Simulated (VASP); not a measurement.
# ZnO: convergence, energy and pressure at two fixed cells

ZnO, P1 (no. 1), 4 atoms in the cell. RVV10; PAW potentials Zn, O (PBE set). VASP 6.6.1.

Wanted: energy difference within 1 meV/atom; pressure within 0.1 GPa; forces within 0.005 eV/Å; gap on the mesh within 0.01 eV.

Second cell: the given cell, volume scaled by 1.03.

The series start from ENCUT (eV): 520; k mesh: 6 x 6 x 4; PREC and ADDGRID: Accurate; LASPH: yes; EDIFF (eV): 1e-7; ALGO and mixing: Normal; LREAL: no; GGA_COMPAT: no. Each series keeps the choices made before it, and each single choice may use up half of a tolerance. Times cover all steps of a run.

## ENCUT (eV)

| ENCUT (eV) | Energy difference (meV/atom) | Pressure (GPa) | Forces, largest deviation (eV/Å) | Gap on the mesh (eV) | Time (s) |
|---|---|---|---|---|---|
| 300 | -8.6 | -24.99 | 0.0550 | 0.622 | 41 |
| 350 | -8.6 | -6.74 | 0.0222 | 0.619 | 48 |
| 400 | -13.4 | 2.32 | 0.0014 | 0.640 | 73 |
| 450 | -13.5 | 6.15 | 0.0028 | 0.644 | 63 |
| 520 | -13.7 | 7.20 | 0.0023 | 0.642 | 79 |
| 600 | -13.7 | 6.89 | 0.0009 | 0.644 | 117 |
| 700 | -13.7 | 6.88 | 0.0008 | 0.645 | 138 |
| 800 (reference) | -13.6 | 7.09 | 0.0000 | 0.646 | 148 |

Chosen: 800; the next looser run is off by more than half of the tolerance, so convergence isn't shown beyond this value.

## k mesh

| k mesh | Energy difference (meV/atom) | Pressure (GPa) | Forces, largest deviation (eV/Å) | Gap on the mesh (eV) | Time (s) |
|---|---|---|---|---|---|
| 3 x 3 x 2 | -14.1 | 7.24 | 0.0175 | 0.609 | 138 |
| 5 x 5 x 3 | -13.6 | 7.08 | 0.0011 | 0.643 | 148 |
| 6 x 6 x 4 | -13.6 | 7.09 | 0.0005 | 0.646 | 148 |
| 8 x 8 x 5 | -13.6 | 7.09 | 0.0002 | 0.648 | 189 |
| 11 x 11 x 6 (reference) | -13.6 | 7.10 | 0.0000 | 0.648 | 278 |

Chosen: 5 x 5 x 3, the loosest value from which every tighter one stays within half of the tolerance.

## PREC and ADDGRID

| PREC and ADDGRID | Energy difference (meV/atom) | Pressure (GPa) | Forces, largest deviation (eV/Å) | Gap on the mesh (eV) | Time (s) |
|---|---|---|---|---|---|
| Low | -13.9 | 7.29 | 0.0180 | 0.642 | 21 |
| Normal | -13.6 | 7.07 | 0.0013 | 0.643 | 110 |
| Accurate | -13.6 | 7.08 | 0.0001 | 0.643 | 148 |
| Accurate, ADDGRID (reference) | -13.6 | 7.08 | 0.0000 | 0.643 | 197 |

Chosen: Normal.

## LASPH

| LASPH | Energy difference (meV/atom) | Pressure (GPa) | Forces, largest deviation (eV/Å) | Gap on the mesh (eV) | Time (s) |
|---|---|---|---|---|---|
| no | -13.4 | 7.00 | 0.0025 | 0.644 | 72 |
| yes (reference) | -13.6 | 7.07 | 0.0000 | 0.643 | 110 |

Chosen: yes; the one before it in the list is off by more than half of the tolerance.

## EDIFF (eV)

| EDIFF (eV) | Energy difference (meV/atom) | Pressure (GPa) | Forces, largest deviation (eV/Å) | Gap on the mesh (eV) | Time (s) |
|---|---|---|---|---|---|
| 0.0001 | -13.6 | 8.25 | 0.0010 | 0.646 | 54 |
| 1e-5 | -13.6 | 7.32 | 0.0007 | 0.645 | 58 |
| 1e-6 | -13.6 | 7.06 | 0.0000 | 0.643 | 59 |
| 1e-7 | -13.6 | 7.07 | 0.0000 | 0.643 | 110 |
| 1e-8 (reference) | -13.6 | 7.08 | 0.0000 | 0.644 | 74 |

Chosen: 1e-6.

## ALGO and mixing

| ALGO and mixing | Energy difference (meV/atom) | Pressure (GPa) | Forces, largest deviation (eV/Å) | Gap on the mesh (eV) | Time (s) |
|---|---|---|---|---|---|
| Normal | -13.6 | 7.06 | 0.0000 | 0.643 | 59 |
| Fast | -13.6 | 7.08 | 0.0000 | 0.643 | 64 |
| All | -13.6 | 7.08 | 0.0002 | 0.644 | 128 |
| Damped, TIME 0.4 | -13.6 | 7.07 | 0.0003 | 0.644 | 96 |

Chosen: Normal; no other choice that stays within half of the tolerance saves 30 % of the time.

## LREAL

| LREAL | Energy difference (meV/atom) | Pressure (GPa) | Forces, largest deviation (eV/Å) | Gap on the mesh (eV) | Time (s) |
|---|---|---|---|---|---|
| no | -13.6 | 7.06 | 0.0000 | 0.643 | 59 |
| Auto | -13.1 | 6.92 | 0.0200 | 0.643 | 56 |

Chosen: no.

## GGA_COMPAT

| GGA_COMPAT | Energy difference (meV/atom) | Pressure (GPa) | Forces, largest deviation (eV/Å) | Gap on the mesh (eV) | Time (s) |
|---|---|---|---|---|---|
| no | -13.6 | 7.06 | 0.0000 | 0.643 | 59 |
| yes | -13.6 | 7.06 | 0.0002 | 0.643 | 60 |

Chosen: no.

## All choices together

| Input | Energy difference (meV/atom) | Pressure (GPa) | Forces, largest deviation (eV/Å) | Gap on the mesh (eV) | Time (s) |
|---|---|---|---|---|---|
| program defaults, coarse mesh (naive) | -14.5 | 3.59 | 0.0119 | 0.635 | 15 |
| chosen settings | -13.6 | 7.06 | 0.0020 | 0.643 | 59 |
| reference settings throughout | -13.6 | 7.11 | 0.0000 | 0.648 | 328 |

The chosen settings stay within the tolerance of the reference run, but the reference itself isn't shown to be converged in: ENCUT (eV).

## The input

INCAR:
```
SYSTEM = ZnO
ALGO = Normal
BPARAM = 6.3
CPARAM = 0.0093
EDIFF = 1E-6
ENCUT = 800
GGA = ML
GGA_COMPAT = .FALSE.
ISIF = 2
ISMEAR = 0
IVDW_NL = 2
KPAR = 4
LASPH = .TRUE.
LCHARG = .FALSE.
LREAL = .FALSE.
LUSE_VDW = .TRUE.
LWAVE = .FALSE.
NBANDS = 26
NELM = 150
PREC = Normal
SIGMA = 0.02
```

KPOINTS:
```
Automatic mesh
0
Gamma
  5 5 3
  0 0 0
```

POSCAR.step1:
```
ZnO
1.0
    3.2814814587      0.0000000000      0.0000000000
   -1.6407407294      2.8418463053      0.0000000000
    0.0000000000      0.0000000000      5.2572540255
Zn O
2 2
Direct
    0.6666666667      0.3333333333      0.0000000000
    0.3333333333      0.6666666667      0.5000000000
    0.3333333333      0.6666666667      0.8790100000
    0.6666666667      0.3333333333      0.3790100000
```

POSCAR.step2:
```
ZnO
1.0
    3.2493080000      0.0000000000      0.0000000000
   -1.6246540000      2.8139832727      0.0000000000
    0.0000000000      0.0000000000      5.2057090000
Zn O
2 2
Direct
    0.6666666700      0.3333333300      0.0000000000
    0.3333333300      0.6666666700      0.5000000000
    0.3333333300      0.6666666700      0.8790100000
    0.6748145500      0.3414812200      0.3871578800
```

Commands (each step's output is kept before the next begins):
```
cat potpaw_PBE.64/Zn/POTCAR potpaw_PBE.64/O/POTCAR > POTCAR
cp POSCAR.step1 POSCAR
mpirun -np 4 vasp_std > vasp.out
rm WAVECAR CHG
cp POSCAR.step2 POSCAR
mpirun -np 4 vasp_std > vasp.out
```

Limits: One atom is displaced by 0.05 Å on purpose; pressure, forces and gap belong to that cell (POSCAR.step2), and the energy difference is that of POSCAR.step1 less this one, displacement or strain included.

The chosen input took VASP 6.6.1 59 s on 4 cores (Intel Xeon Platinum 8559C (Emerald Rapids)), a shared host.

## An input that fails: LUSE_VDW

VASP's message: XC_FOCK_READER: LUSE_VDW needs to be set to .TRUE. for using nonlocal van der Waals functionals.

Changes against the starting input:
```
- LUSE_VDW = True
```
